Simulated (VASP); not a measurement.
# BaIrO3 (Pm-3m) in VASP: electric field gradients with r2SCAN

Aim: the electric field gradients of BaIrO3 with r2SCAN.

All numbers are computed with VASP 6.6.1; they aren't measurements. Logs are shortened: lines on timing, memory, paths and dates and some standing lists are left out, and cuts for length are marked.

### Step 1. The cell of the first run

The structure is cubic, space group Pm-3m (No. 221). The conventional cell has a = 4.101 Å, b = 4.101 Å, c = 4.101 Å, α = 90.00°, β = 90.00°, γ = 90.00°. Within 3.8 Å of Ba (site symmetry m-3m) lie 12 O at 2.90 Å and 8 Ir at 3.55 Å. Ir (site symmetry m-3m) has 6 O at 2.05 Å within 2.7 Å. Within 2.7 Å of O (site symmetry 4/mmm) lie 2 Ir at 2.05 Å.

### Step 2. Electric field gradients, r2SCAN

Input file POSCAR:

```
BaIrO3
1.0
    4.1009000000      0.0000000000      0.0000000000
    0.0000000000      4.1009000000      0.0000000000
    0.0000000000      0.0000000000      4.1009000000
Ba Ir O
1 1 3
Direct
    0.5000000000      0.5000000000      0.5000000000
    0.0000000000      0.0000000000      0.0000000000
    0.5000000000      0.0000000000      0.0000000000
    0.0000000000      0.5000000000      0.0000000000
    0.0000000000      0.0000000000      0.5000000000
```

Input file INCAR.step1:

```
SYSTEM = BaIrO3
PREC = Accurate
ENCUT = 580
ISMEAR = -1
SIGMA = 0.05
LREAL = .FALSE.
LASPH = .TRUE.
NELM = 120
NBANDS = 30
GGA = PE
ALGO = Normal
EDIFF = 1E-5
LWAVE = .TRUE.
LCHARG = .FALSE.
GGA_COMPAT = .FALSE.
```

Input file INCAR.step2:

```
SYSTEM = BaIrO3
PREC = Accurate
ENCUT = 580
EDIFF = 1E-8
ISMEAR = -1
SIGMA = 0.05
LREAL = .FALSE.
LASPH = .TRUE.
NELM = 120
ALGO = Normal
ISIF = 2
LWAVE = .FALSE.
LCHARG = .FALSE.
METAGGA = R2SCAN
LMIXTAU = .TRUE.
LEFG = .TRUE.
NBANDS = 30
ISTART = 1
GGA_COMPAT = .FALSE.
```

Input file KPOINTS:

```
regular mesh
0
G
  7 7 7
  0 0 0
```

Potentials or basis: VASP PAW PBE potentials, release 64 (Ba_sv, Ir_sv_GW, O).

The run is started by

```console
$ cat potpaw_PBE.64/Ba_sv/POTCAR potpaw_PBE.64/Ir_sv_GW/POTCAR potpaw_PBE.64/O/POTCAR > POTCAR
$ cp INCAR.step1 INCAR
$ mpirun -np 1 vasp_std > vasp.out
$ cp INCAR.step2 INCAR
$ mpirun -np 1 vasp_std > vasp.out
```

OUTCAR:

```text
SYSTEM = BaIrO3
   PREC = Accurate
   ENCUT = 580
   EDIFF = 1E-8
   ISMEAR = -1
   LREAL = .FALSE.
   LASPH = .TRUE.
   NELM = 120
   ISIF = 2
   METAGGA = R2SCAN
   ISTART = 1

 ion  position               nearest neighbor table
   1  0.500  0.500  0.500-   3 2.90   4 2.90   5 2.90   3 2.90   4 2.90   3 2.90   5 2.90   3 2.90
                             4 2.90   5 2.90   4 2.90   5 2.90   2 3.55   2 3.55   2 3.55   2 3.55
   2  0.000  0.000  0.000-   3 2.05   4 2.05   5 2.05   5 2.05   4 2.05   3 2.05   1 3.55   1 3.55
                             1 3.55   1 3.55   1 3.55   1 3.55   1 3.55   1 3.55
   3  0.500  0.000  0.000-   2 2.05   2 2.05   1 2.90   1 2.90   1 2.90   1 2.90
   4  0.000  0.500  0.000-   2 2.05   2 2.05   1 2.90   1 2.90   1 2.90   1 2.90
   5  0.000  0.000  0.500-   2 2.05   2 2.05   1 2.90   1 2.90   1 2.90   1 2.90

  LATTYP: Found a simple cubic cell.
 ALAT       =     4.1009000000

  Lattice vectors:

 A1 = (   4.1009000000,   0.0000000000,   0.0000000000)
 A2 = (   0.0000000000,   4.1009000000,   0.0000000000)
 A3 = (   0.0000000000,   0.0000000000,   4.1009000000)

Analysis of symmetry for initial positions (statically):
=====================================================================
 Subroutine PRICEL returns:
 Original cell was already a primitive cell.

 Routine SETGRP: Setting up the symmetry group for a
 simple cubic supercell.

 Subroutine GETGRP returns: Found 48 space group operations
 (whereof 48 operations were pure point group operations)
 out of a pool of 48 trial point group operations.

The static configuration has the point symmetry O_h .

Analysis of symmetry for dynamics (positions and initial velocities):
=====================================================================
 Subroutine PRICEL returns:
 Original cell was already a primitive cell.

 Routine SETGRP: Setting up the symmetry group for a
 simple cubic supercell.

 Subroutine GETGRP returns: Found 48 space group operations
 (whereof 48 operations were pure point group operations)
 out of a pool of 48 trial point group operations.

The dynamic configuration has the point symmetry O_h .

 Subroutine INISYM returns: Found 48 space group operations
 (whereof 48 operations are pure point group operations),
 and found     1 'primitive' translations

----------------------------------------------------------------------------------------

                                     Primitive cell

  volume of cell :      68.9664

  direct lattice vectors                    reciprocal lattice vectors
     4.100900000  0.000000000  0.000000000     0.243848911  0.000000000  0.000000000
     0.000000000  4.100900000  0.000000000     0.000000000  0.243848911  0.000000000
     0.000000000  0.000000000  4.100900000     0.000000000  0.000000000  0.243848911

  length of vectors
     4.100900000  4.100900000  4.100900000     0.243848911  0.243848911  0.243848911

  position of ions in fractional coordinates (direct lattice)
     0.500000000  0.500000000  0.500000000
     0.000000000  0.000000000  0.000000000
     0.500000000  0.000000000  0.000000000
     0.000000000  0.500000000  0.000000000
     0.000000000  0.000000000  0.500000000

  ion indices of the primitive-cell ions
   primitive index   ion index
                 1           1
                 2           2
                 3           3
                 4           4
                 5           5

----------------------------------------------------------------------------------------

 KPOINTS: regular mesh

Automatic generation of k-mesh.
 Grid dimensions read from file:
 generate k-points for:    7    7    7

 Generating k-lattice:

  Cartesian coordinates                     Fractional coordinates (reciprocal lattice)
     0.034835559  0.000000000  0.000000000     0.142857143  0.000000000  0.000000000
     0.000000000  0.034835559  0.000000000     0.000000000  0.142857143  0.000000000
     0.000000000  0.000000000  0.034835559     0.000000000  0.000000000  0.142857143

  Length of vectors
     0.034835559  0.034835559  0.034835559

  Shift w.r.t. Gamma in fractional coordinates (k-lattice)
     0.000000000  0.000000000  0.000000000

 Subroutine IBZKPT returns following result:
 ===========================================

 Found     20 irreducible k-points:

 Following reciprocal coordinates:
            Coordinates               Weight
  0.000000  0.000000  0.000000      1.000000
  0.142857  0.000000  0.000000      6.000000
  0.285714  0.000000  0.000000      6.000000
  0.428571  0.000000  0.000000      6.000000
  0.142857  0.142857  0.000000     12.000000
  0.285714  0.142857  0.000000     24.000000
[... 12 lines left out ...]
  0.428571  0.428571  0.285714     24.000000
  0.428571  0.428571  0.428571      8.000000
   k-points           NKPTS =     20   k-points in BZ     NKDIM =     20   number of bands    NBANDS=     30
   number of dos      NEDOS =    301   number of ions     NIONS =      5
   total plane-waves  NPLWV =  32768
   dimension x,y,z NGX =    32 NGY =   32 NGZ =   32
   dimension x,y,z NGXF=    64 NGYF=   64 NGZF=   64
   ions per type =               1   1   3
   NGX,Y,Z   is equivalent  to a cutoff of  12.97, 12.97, 12.97 a.u.
   NGXF,Y,Z  is equivalent  to a cutoff of  25.94, 25.94, 25.94 a.u.
 SYSTEM =  BaIrO3
   PREC   = accura    normal or accurate (medium, high low for compatibility)
   ISTART =      1    job   : 0-new  1-cont  2-samecut
   ICHARG =      0    charge: 1-file 2-atom 10-const
   ISPIN  =      1    spin polarized calculation?
   LNONCOLLINEAR =      F non collinear calculations
   LSORBIT =      F    spin-orbit coupling
   LASPH  =      T    aspherical Exc in radial PAW
   ENCUT  =  580.0 eV  42.63 Ry    6.53 a.u.   8.05  8.05  8.05*2*pi/ulx,y,z
   NELM   =    120;   NELMIN=  2; NELMDL=  0     # of ELM steps
   EDIFF  = 0.1E-07   stopping-criterion for ELM
   LREAL  =      F    real-space projection
   EDIFFG = 0.1E-06   stopping-criterion for IOM
   NSW    =      0    number of steps for IOM
   IBRION =     -1    ionic relax: 0-MD 1-quasi-New 2-CG
   NFREE  =      0    steps in history (QN), initial steepest desc. (CG)
   ISIF   =      2    stress and relaxation
   ISYM   =      2    0-nonsym 1-usesym 2-fastsym
   POTIM  = 0.5000    time-step for ionic-motion
   TEBEG  =    0.0;   TEEND  =   0.0 temperature during run
   PSTRESS=    0.0 pullay stress
   NELECT =      45.0000    total number of electrons
   NUPDOWN=      -1.0000    fix difference up-down
   EMIN   =  10.00;   EMAX   =-10.00  energy-range for DOS
   EFERMI =   0.00;   METHOD = LEGACY
   ISMEAR =    -1;   SIGMA  =   0.05  broadening in eV -4-tet -1-fermi 0-gaus
   EFERMI_NEDOS =   21; number of points for ismear=-14 and -15
   IALGO  =     38    algorithm
   IMIX   =      4    mixing-type and parameters
     AMIX     =   0.40;   BMIX     =  1.00
     AMIX_MAG =   1.60;   BMIX_MAG =  1.00
  volume/ion in A,a.u.               =      13.79        93.08
  Fermi-wavevector in a.u.,A,eV,Ry     =   1.419929  2.683276 27.432027  2.016197
  Thomas-Fermi vector in A             =   2.540897
   LORBIT       =      0    0 simple, 1 ext, 2 COOP (PROOUT), +10 PAW based schemes
   METAGGA = R2SCAN    functional components
   LHFCALC =     F    Hartree Fock is set to
   AEXX    =    0.0000 exact exchange contribution
   IVDW    =     0    specifies the selected vdW correction
   LEPSILON=     F    determine dielectric tensor
   LRPA    =     F    only Hartree local field effects (RPA)
 non-spin polarized calculation
  energy-cutoff  :      580.00
  volume of cell :       68.97
 maximum number of plane-waves:      2236
   NGX = 17   NGY = 17   NGZ = 17

 number of electron      45.0000019 magnetization

 Free energy of the ion-electron system (eV)
  ---------------------------------------------------
  ext. energy  EPLUGINS =         0.00000000
  ---------------------------------------------------
  free energy    TOTEN  =      -105.71658221 eV

  energy without entropy =     -105.68794424  energy(sigma->0) =     -105.70226322

 E-fermi :   4.8679     XC(G=0): -12.0140

 val. band max:        4.8213551195   @ k =   0.4286   0.2857   0.1429
 cond. band min:       4.9172355218   @ k =   0.4286   0.2857   0.2857
 fundamental gap:      0.0958804022
 Fermi energy:         4.8679346648

 k-point     1 :       0.0000    0.0000    0.0000
  band No.  band energies     occupation
      1     -90.6614      2.00000
      2     -46.8219      2.00000
      3     -46.8219      2.00000
      4     -46.8218      2.00000
      5     -22.2863      2.00000
      6     -15.0492      2.00000
[... 22 lines left out ...]
     29      12.2589      0.00000
     30      12.2589      0.00000

 k-point     2 :       0.1429    0.0000    0.0000
  band No.  band energies     occupation
      1     -90.6619      2.00000
      2     -46.8237      2.00000
      3     -46.8221      2.00000
      4     -46.8220      2.00000
      5     -22.2694      2.00000
      6     -15.0365      2.00000
[... 22 lines left out ...]
     29      12.1896      0.00000
     30      12.4402      0.00000

 k-point     3 :       0.2857    0.0000    0.0000
  band No.  band energies     occupation
      1     -90.6619      2.00000
      2     -46.8265      2.00000
      3     -46.8221      2.00000
      4     -46.8220      2.00000
      5     -22.2308      2.00000
      6     -15.0579      2.00000
[... 550 lines left out ...]
     29      12.6508      0.00000
     30      13.6695      0.00000

 k-point    20 :       0.4286    0.4286    0.4286
  band No.  band energies     occupation
      1     -90.6623      2.00000
      2     -46.8283      2.00000
      3     -46.8283      2.00000
      4     -46.8282      2.00000
      5     -22.0913      2.00000
      6     -14.1314      2.00000
[... 22 lines left out ...]
     29      13.5391      0.00000
     30      13.5391      0.00000

------------------------ aborting loop because EDIFF is reached ----------------------------------------

  FORCE on cell =-STRESS in cart. coord.  units (eV):
  Direction    XX          YY          ZZ          XY          YZ          ZX
  --------------------------------------------------------------------------------------
  -------------------------------------------------------------------------------------
  Total       -3.5141797     -3.5141797     -3.5141797      0.0000000     -0.0000000      0.0000000
  in kB      -81.6388747    -81.6388747    -81.6388747      0.0000000     -0.0000000      0.0000000
  external PRESSURE =     -81.6388747 kB  Pullay stress =       0.0000000 kB

 VOLUME and BASIS-vectors are now :
 -----------------------------------------------------------------------------
  energy-cutoff  :      580.00
  volume of cell :       68.97
      direct lattice vectors                 reciprocal lattice vectors
     4.100900000  0.000000000  0.000000000     0.243848911  0.000000000  0.000000000
     0.000000000  4.100900000  0.000000000     0.000000000  0.243848911  0.000000000
     0.000000000  0.000000000  4.100900000     0.000000000  0.000000000  0.243848911

 POSITION                                       TOTAL-FORCE (eV/Angst)
 -----------------------------------------------------------------------------------
      2.05045      2.05045      2.05045         0.000000      0.000000      0.000000
      0.00000      0.00000      0.00000         0.000000      0.000000      0.000000
      2.05045      0.00000      0.00000         0.000000      0.000000      0.000000
      0.00000      2.05045      0.00000         0.000000      0.000000      0.000000
      0.00000      0.00000      2.05045         0.000000      0.000000      0.000000
 -----------------------------------------------------------------------------------
    total drift:                                0.000000      0.000000     -0.000000

  FREE ENERGIE OF THE ION-ELECTRON SYSTEM (eV)
  ---------------------------------------------------
  free  energy   TOTEN  =      -105.7165822102 eV

  energy  without entropy=     -105.6879442365  energy(sigma->0) =     -105.70226322

 Electric field gradients (V/A^2)
---------------------------------------------------------------------
 ion       V_xx      V_yy      V_zz      V_xy      V_xz      V_yz
---------------------------------------------------------------------
   1       0.000     0.000    -0.000     0.000    -0.000    -0.000
   2      -0.000    -0.000    -0.000    -0.000    -0.000     0.000
   3     162.628   -81.314   -81.314     0.000    -0.000    -0.000
   4     -81.314   162.628   -81.314     0.000    -0.000     0.000
   5     -81.314   -81.314   162.628     0.000     0.000    -0.000
---------------------------------------------------------------------

 Electric field gradients after diagonalization (V/A^2)
 (convention: |V_zz| > |V_xx| > |V_yy|)
----------------------------------------------------------------------
 ion       V_xx      V_yy      V_zz     asymmetry (V_yy - V_xx)/ V_zz
----------------------------------------------------------------------
   1       0.000     0.000    -0.000       0.385
   2      -0.000    -0.000    -0.000      -0.525
   3     -81.314   -81.314   162.628       0.000
   4     -81.314   -81.314   162.628       0.000
   5     -81.314   -81.314   162.628       0.000
----------------------------------------------------------------------

           NMR quadrupolar parameters

 Cq : quadrupolar parameter    Cq=e*Q*V_zz/h
 eta: asymmetry parameters     (V_yy - V_xx)/ V_zz
 Q  : nuclear electric quadrupole moment in mb (millibarn)
----------------------------------------------------------------------
 ion       Cq(MHz)       eta       Q (mb)
----------------------------------------------------------------------
   1      -0.000       0.385       1.000
   2      -0.000      -0.525       1.000
   3       0.393       0.000       1.000
   4       0.393       0.000       1.000
   5       0.393       0.000       1.000
----------------------------------------------------------------------
```

It took 1.7 min on 1 thread of Intel Xeon Platinum 8375C at 2.90GHz (Ice Lake), shared host; peak memory 0.22 GiB.

What came out:

```yaml
Free_energy: -105.7166 eV
Pressure: -8.2 GPa
Band_gap_on_the_k_mesh: zero (an odd number of electrons rules out a gap without spin polarisation)
Largest_electric_field_gradient_by_atom: Ba +0.0; Ir -0.0; O +162.6 V/Å²
```

Electric field gradients, principal values (V/Å²):
```csv
atom,least,middle,greatest (by size)
1 Ba,0.000,0.000,0.000
2 Ir,0.000,0.000,0.000
3 O,-81.314,-81.314,162.628
4 O,-81.314,-81.314,162.628
5 O,-81.314,-81.314,162.628
```

Caveat: the cell stands under tension; without QUAD_EFG the Cq values of the log hold for a quadrupole moment of 1 mb, not for the nuclei; the PAW data sets were made with another functional, which shifts forces and pressure a little; spin-orbit coupling is left out, which moves the levels of the heavy elements; an odd number of electrons without spin polarisation forces a metal; a magnetic or distorted state may lie lower.

The gap in the log of VASP goes by the Fermi energy; the results here count the filled bands.